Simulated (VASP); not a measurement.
Set up this calculation in VASP 6.6.1, as the native input.

```yaml
Task: single point
Functional: PBEsol
Potentials_or_basis: VASP PAW PBE potentials, release 64 (Cu, Pd)
Cutoff: 520 eV
k_mesh: 6 × 6 × 6
Occupations: gaussian, width 0.1 eV
Spin: no spin polarisation
Dipole_correction: no
Further_INCAR_settings: ALGO = Normal; EDIFF = 1e-06; NBANDS = 18
```

The structure of CuPd (Skaergaardite) lies in POSCAR:

```
CuPd
1.0
    2.9880000000      0.0000000000      0.0000000000
    0.0000000000      2.9880000000      0.0000000000
    0.0000000000      0.0000000000      2.9880000000
Cu Pd
1 1
Direct
    0.0000000000      0.0000000000      0.0000000000
    0.5000000000      0.5000000000      0.5000000000
```

One way to write it, as run:

INCAR

```
SYSTEM = CuPd
PREC = Accurate
ENCUT = 520
EDIFF = 1E-6
ISMEAR = 0
SIGMA = 0.1
LREAL = .FALSE.
LASPH = .TRUE.
NELM = 60
ALGO = Normal
ISIF = 2
LWAVE = .FALSE.
LCHARG = .FALSE.
GGA = PS
NBANDS = 18
```

KPOINTS

```
Automatic mesh
0
G
  6 6 6
  0 0 0
```

Potentials or basis: VASP PAW PBE potentials, release 64 (Cu, Pd).

The run is started by

```console
$ cat potpaw_PBE.64/Cu/POTCAR potpaw_PBE.64/Pd/POTCAR > POTCAR
$ mpirun -np 1 vasp_std > vasp.out
```

It gave:

| Quantity | Value |
| --- | --- |
| Pressure | -4.0 GPa |
| Band gap on the k mesh | none (metal or under the smearing width) |

Caveat: the PAW data sets were made with another functional, which shifts forces and pressure a little.

It took 8.7 s on 1 thread of Intel(R) Xeon(R) 6975P-C (Granite Rapids), with other jobs on the host, peak memory 0.14 GiB.
